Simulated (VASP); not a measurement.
# LiHPd (P4/mmm) in VASP: a series of runs

Runs on LiHPd. Level: r2SCAN. Tasks: single point.

All numbers are computed with VASP 6.6.1; they aren't measurements. Logs are shortened: lines on timing, memory, paths and dates and some standing lists are left out, and cuts for length are marked.

## Step 1: The structure

It takes space group P4/mmm (No. 123, tetragonal). The conventional cell has a = 2.779 Å, b = 2.779 Å, c = 3.904 Å, α = 90.00°, β = 90.00°, γ = 90.00°. Li (site symmetry 4/mmm) is surrounded by 2 H at 1.95 Å. H (site symmetry 4/mmm) has 2 Li at 1.95 Å and 4 Pd at 1.97 Å as nearest neighbours. Pd (site symmetry 4/mmm) has 4 H at 1.97 Å as nearest neighbours.

The cell comes from a database or a generator and needn't be the stable form of this composition.

## Step 2: Single point, r2SCAN

POSCAR reads:

```
LiHPd
1.0
    2.7794667000      0.0000000000      0.0000000000
    0.0000000000      2.7794667000      0.0000000000
    0.0000000000      0.0000000000      3.9043154300
Li H Pd
1 1 1
Direct
    0.5000000000      0.5000000000      0.5000000000
    0.5000000000      0.5000000000      0.0000000000
    0.0000000000      0.0000000000      0.0000000000
```

INCAR.step1 reads:

```
PREC = Accurate
ENCUT = 520
ISMEAR = 0
SIGMA = 0.1
LREAL = False
LASPH = True
NELM = 60
NBANDS = 14
GGA = PE
ALGO = Normal
EDIFF = 1E-4
LWAVE = True
LCHARG = False
```

INCAR.step2 reads:

```
PREC = Accurate
ENCUT = 520
EDIFF = 1E-7
ISMEAR = 0
SIGMA = 0.1
LREAL = False
LASPH = True
NELM = 60
ALGO = Normal
ISIF = 2
LWAVE = False
LCHARG = False
METAGGA = R2SCAN
LMIXTAU = True
NBANDS = 14
ISTART = 1
```

KPOINTS reads:

```
regular mesh
0
Gamma
  4 4 4
```

Potentials or basis: VASP PAW PBE potentials, release 64 (Li_sv, H, Pd).

The run is started by

```bash
> cat potpaw_PBE.64/Li_sv/POTCAR potpaw_PBE.64/H/POTCAR potpaw_PBE.64/Pd/POTCAR > POTCAR
> cp INCAR.step1 INCAR
> mpirun -np 1 vasp_std > vasp.out
> cp INCAR.step2 INCAR
> mpirun -np 1 vasp_std > vasp.out
```

OUTCAR:

```text
PREC = Accurate
   ENCUT = 520
   EDIFF = 1E-7
   ISMEAR = 0
   LREAL = False
   LASPH = True
   NELM = 60
   ISIF = 2
   METAGGA = R2SCAN
   ISTART = 1

 ion  position               nearest neighbor table
   1  0.500  0.500  0.500-   3 2.77   3 2.77   3 2.77   3 2.77   3 2.77   3 2.77   3 2.77   3 2.77

   2  0.500  0.500  0.000-   3 1.97   3 1.97   3 1.97   3 1.97
   3  0.000  0.000  0.000-   2 1.97   2 1.97   2 1.97   2 1.97   1 2.77   1 2.77   1 2.77   1 2.77
                             1 2.77   1 2.77   1 2.77   1 2.77

  LATTYP: Found a simple tetragonal cell.
 ALAT       =     2.7794667000
 C/A-ratio  =     1.4046994807

  Lattice vectors:

 A1 = (   2.7794667000,   0.0000000000,   0.0000000000)
 A2 = (   0.0000000000,   2.7794667000,   0.0000000000)
 A3 = (   0.0000000000,   0.0000000000,   3.9043154300)

Analysis of symmetry for initial positions (statically):
=====================================================================
 Subroutine PRICEL returns:
 Original cell was already a primitive cell.

 Routine SETGRP: Setting up the symmetry group for a
 simple tetragonal supercell.

 Subroutine GETGRP returns: Found 16 space group operations
 (whereof 16 operations were pure point group operations)
 out of a pool of 16 trial point group operations.

The static configuration has the point symmetry D_4h.

Analysis of symmetry for dynamics (positions and initial velocities):
=====================================================================
 Subroutine PRICEL returns:
 Original cell was already a primitive cell.

 Routine SETGRP: Setting up the symmetry group for a
 simple tetragonal supercell.

 Subroutine GETGRP returns: Found 16 space group operations
 (whereof 16 operations were pure point group operations)
 out of a pool of 16 trial point group operations.

The dynamic configuration has the point symmetry D_4h.

 Subroutine INISYM returns: Found 16 space group operations
 (whereof 16 operations are pure point group operations),
 and found     1 'primitive' translations

----------------------------------------------------------------------------------------

                                     Primitive cell

  volume of cell :      30.1625

  direct lattice vectors                    reciprocal lattice vectors
     2.779466700  0.000000000  0.000000000     0.359781249  0.000000000  0.000000000
     0.000000000  2.779466700  0.000000000     0.000000000  0.359781249  0.000000000
     0.000000000  0.000000000  3.904315430     0.000000000  0.000000000  0.256126847

  length of vectors
     2.779466700  2.779466700  3.904315430     0.359781249  0.359781249  0.256126847

  position of ions in fractional coordinates (direct lattice)
     0.500000000  0.500000000  0.500000000
     0.500000000  0.500000000  0.000000000
     0.000000000  0.000000000  0.000000000

  ion indices of the primitive-cell ions
   primitive index   ion index
                 1           1
                 2           2
                 3           3

----------------------------------------------------------------------------------------

 KPOINTS: regular mesh

Automatic generation of k-mesh.
 Grid dimensions read from file:
 generate k-points for:    4    4    4

 Generating k-lattice:

  Cartesian coordinates                     Fractional coordinates (reciprocal lattice)
     0.089945312  0.000000000  0.000000000     0.250000000  0.000000000  0.000000000
     0.000000000  0.089945312  0.000000000     0.000000000  0.250000000  0.000000000
     0.000000000  0.000000000  0.064031712     0.000000000  0.000000000  0.250000000

  Length of vectors
     0.089945312  0.089945312  0.064031712

  Shift w.r.t. Gamma in fractional coordinates (k-lattice)
     0.000000000  0.000000000  0.000000000

 Subroutine IBZKPT returns following result:
 ===========================================

 Found     18 irreducible k-points:

 Following reciprocal coordinates:
            Coordinates               Weight
  0.000000  0.000000  0.000000      1.000000
  0.250000  0.000000  0.000000      4.000000
  0.500000  0.000000  0.000000      2.000000
  0.250000  0.250000  0.000000      4.000000
  0.500000  0.250000  0.000000      4.000000
  0.500000  0.500000  0.000000      1.000000
[... 10 lines left out ...]
  0.500000  0.250000  0.500000      4.000000
  0.500000  0.500000  0.500000      1.000000
   k-points           NKPTS =     18   k-points in BZ     NKDIM =     18   number of bands    NBANDS=     14
   number of dos      NEDOS =    301   number of ions     NIONS =      3
   total plane-waves  NPLWV =  17280
   dimension x,y,z NGX =    24 NGY =   24 NGZ =   30
   dimension x,y,z NGXF=    48 NGYF=   48 NGZF=   60
   ions per type =               1   1   1
   NGX,Y,Z   is equivalent  to a cutoff of  14.35, 14.35, 12.77 a.u.
   NGXF,Y,Z  is equivalent  to a cutoff of  28.71, 28.71, 25.55 a.u.
 SYSTEM =  unknown system
   PREC   = accura    normal or accurate (medium, high low for compatibility)
   ISTART =      1    job   : 0-new  1-cont  2-samecut
   ICHARG =      0    charge: 1-file 2-atom 10-const
   ISPIN  =      1    spin polarized calculation?
   LNONCOLLINEAR =      F non collinear calculations
   LSORBIT =      F    spin-orbit coupling
   LASPH  =      T    aspherical Exc in radial PAW
   ENCUT  =  520.0 eV  38.22 Ry    6.18 a.u.   5.17  5.17  7.26*2*pi/ulx,y,z
   NELM   =     60;   NELMIN=  2; NELMDL=  0     # of ELM steps
   EDIFF  = 0.1E-06   stopping-criterion for ELM
   LREAL  =      F    real-space projection
   EDIFFG = 0.1E-05   stopping-criterion for IOM
   NSW    =      0    number of steps for IOM
   IBRION =     -1    ionic relax: 0-MD 1-quasi-New 2-CG
   NFREE  =      0    steps in history (QN), initial steepest desc. (CG)
   ISIF   =      2    stress and relaxation
   ISYM   =      2    0-nonsym 1-usesym 2-fastsym
   POTIM  = 0.5000    time-step for ionic-motion
   TEBEG  =    0.0;   TEEND  =   0.0 temperature during run
   PSTRESS=    0.0 pullay stress
   NELECT =      14.0000    total number of electrons
   NUPDOWN=      -1.0000    fix difference up-down
   EMIN   =  10.00;   EMAX   =-10.00  energy-range for DOS
   EFERMI =   0.00;   METHOD = LEGACY
   ISMEAR =     0;   SIGMA  =   0.10  broadening in eV -4-tet -1-fermi 0-gaus
   EFERMI_NEDOS =   21; number of points for ismear=-14 and -15
   IALGO  =     38    algorithm
   IMIX   =      4    mixing-type and parameters
     AMIX     =   0.40;   BMIX     =  1.00
     AMIX_MAG =   1.60;   BMIX_MAG =  1.00
  volume/ion in A,a.u.               =      10.05        67.85
  Fermi-wavevector in a.u.,A,eV,Ry     =   1.267540  2.395303 21.859893  1.606657
  Thomas-Fermi vector in A             =   2.400682
   LORBIT       =      0    0 simple, 1 ext, 2 COOP (PROOUT), +10 PAW based schemes
   METAGGA = R2SCAN    functional components
   LHFCALC =     F    Hartree Fock is set to
   AEXX    =    0.0000 exact exchange contribution
   IVDW    =     0    specifies the selected vdW correction
   LEPSILON=     F    determine dielectric tensor
   LRPA    =     F    only Hartree local field effects (RPA)
 non-spin polarized calculation
 Gauss-broadening in eV      SIGMA  =   0.10
  energy-cutoff  :      520.00
  volume of cell :       30.16
 maximum number of plane-waves:       830
 NGX is ok and might be reduce to    24
   NGX = 11   NGY = 11   NGZ = 15

 number of electron      14.0000009 magnetization

 Free energy of the ion-electron system (eV)
  ---------------------------------------------------
  ext. energy  EPLUGINS =         0.00000000
  ---------------------------------------------------
  free energy    TOTEN  =       -29.93088463 eV

  energy without entropy =      -29.92503702  energy(sigma->0) =      -29.92796082

 E-fermi :   6.1634     XC(G=0): -11.6316

 val. band max:        6.1332777624   @ k =   0.0000   0.0000   0.2500
 cond. band min:       6.1788640446   @ k =   0.5000   0.2500   0.5000
 fundamental gap:      0.0455862823
 Fermi energy:         6.1634290301

 k-point     1 :       0.0000    0.0000    0.0000
  band No.  band energies     occupation
      1     -41.3367      2.00000
      2      -3.3650      2.00000
      3       1.3372      2.00000
      4       1.7806      2.00000
      5       4.1721      2.00000
      6       4.1721      2.00000
      7       4.6730      2.00000
      8       7.9021      0.00000
      9      12.1107      0.00000
     10      17.2952      0.00000
     11      17.2952      0.00000
     12      21.9189      0.00000
     13      22.2237      0.00000
     14      26.2021      0.00000

 k-point     2 :       0.2500    0.0000    0.0000
  band No.  band energies     occupation
      1     -41.3275      2.00000
      2      -2.0214      2.00000
      3       1.8914      2.00000
      4       2.1162      2.00000
      5       2.8157      2.00000
      6       3.9000      2.00000
      7       4.2686      2.00000
      8       9.7195      0.00000
      9      10.3280      0.00000
     10      14.5262      0.00000
     11      19.1272      0.00000
     12      19.1869      0.00000
     13      21.2408      0.00000
     14      25.7273      0.00000

 k-point     3 :       0.5000    0.0000    0.0000
  band No.  band energies     occupation
      1     -41.3184      2.00000
      2       0.6151      2.00000
      3       1.3011      2.00000
      4       1.9500      2.00000
      5       2.4869      2.00000
      6       3.2404      2.00000
      7       4.3671      2.00000
      8       7.5169      0.00000
      9      13.3278      0.00000
     10      14.4411      0.00000
     11      15.6026      0.00000
     12      17.9667      0.00000
     13      22.7284      0.00000
     14      23.1347      0.00000
[... 222 lines left out ...]
 k-point    17 :       0.5000    0.2500    0.5000
  band No.  band energies     occupation
      1     -41.3097      2.00000
      2      -1.2159      2.00000
      3       1.8822      2.00000
      4       2.9266      2.00000
      5       3.1982      2.00000
      6       4.4014      2.00000
      7       6.1789      0.82721
      8       8.5119      0.00000
      9      10.1018      0.00000
     10      13.4377      0.00000
     11      16.1838      0.00000
     12      18.1433      0.00000
     13      19.0240      0.00000
     14      22.0754      0.00000

 k-point    18 :       0.5000    0.5000    0.5000
  band No.  band energies     occupation
      1     -41.3012      2.00000
      2      -2.1962      2.00000
      3       2.1354      2.00000
      4       2.1354      2.00000
      5       4.3136      2.00000
      6       5.7763      2.00000
      7      10.8990      0.00000
      8      10.9207      0.00000
      9      10.9207      0.00000
     10      12.3593      0.00000
     11      13.2842      0.00000
     12      13.2842      0.00000
     13      16.0739      0.00000
     14      16.9407      0.00000

------------------------ aborting loop because EDIFF is reached ----------------------------------------

  FORCE on cell =-STRESS in cart. coord.  units (eV):
  Direction    XX          YY          ZZ          XY          YZ          ZX
  --------------------------------------------------------------------------------------
  -------------------------------------------------------------------------------------
  Total        0.2623333      0.2623333     -0.1304494      0.0000000      0.0000000      0.0000000
  in kB       13.9346520     13.9346520     -6.9292254      0.0000000      0.0000000      0.0000000
  external PRESSURE =       6.9800262 kB  Pullay stress =       0.0000000 kB

 VOLUME and BASIS-vectors are now :
 -----------------------------------------------------------------------------
  energy-cutoff  :      520.00
  volume of cell :       30.16
      direct lattice vectors                 reciprocal lattice vectors
     2.779466700  0.000000000  0.000000000     0.359781249  0.000000000  0.000000000
     0.000000000  2.779466700  0.000000000     0.000000000  0.359781249  0.000000000
     0.000000000  0.000000000  3.904315430     0.000000000  0.000000000  0.256126847

 POSITION                                       TOTAL-FORCE (eV/Angst)
 -----------------------------------------------------------------------------------
      1.38973      1.38973      1.95216         0.000000      0.000000      0.000000
      1.38973      1.38973      0.00000         0.000000      0.000000      0.000000
      0.00000      0.00000      0.00000         0.000000      0.000000      0.000000
 -----------------------------------------------------------------------------------
    total drift:                                0.000000      0.000000      0.000000

  FREE ENERGIE OF THE ION-ELECTRON SYSTEM (eV)
  ---------------------------------------------------
  free  energy   TOTEN  =       -29.9308846272 eV

  energy  without entropy=      -29.9250370207  energy(sigma->0) =      -29.92796082
```

Wall time 44 s (1 thread of AMD EPYC 7R43 (Zen 3), shared host); peak memory 0.12 GiB.

What came out:

- Free energy: -29.9309 eV
- Band gap on the k mesh: none (metal or under the smearing width)

Levels at points of the mesh, in eV from the Fermi level:
```tsv
k point	band 4	band 5	band 6	band 7	band 8	band 9	band 10	band 11
(0.00, 0.00, 0.00)	-4.38	-1.99	-1.99	-1.49	1.74	5.95	11.13	11.13
(0.50, 0.00, 0.00)	-4.21	-3.68	-2.92	-1.80	1.35	7.16	8.28	9.44
(0.50, 0.50, 0.00)	-3.48	-2.67	-0.39	1.96	1.96	4.95	6.80	8.69
(0.00, 0.00, 0.50)	-2.46	-2.28	-2.13	-2.13	-1.49	10.92	13.71	14.29
(0.50, 0.00, 0.50)	-4.52	-2.90	-1.97	-1.88	0.12	3.61	7.48	12.10
(0.50, 0.50, 0.50)	-4.03	-1.85	-0.39	4.74	4.76	4.76	6.20	7.12
```

Caveat: the k mesh is coarse (spacing up to 0.57 Å⁻¹), so the values aren't converged; the cutoff is under 1.25 times the usual one of these potentials, so pressure, stress and relaxed cells hold a basis-set (Pulay) error; the PAW data sets were made with another functional, which shifts forces and pressure a little.

[end of part 1 of 2]
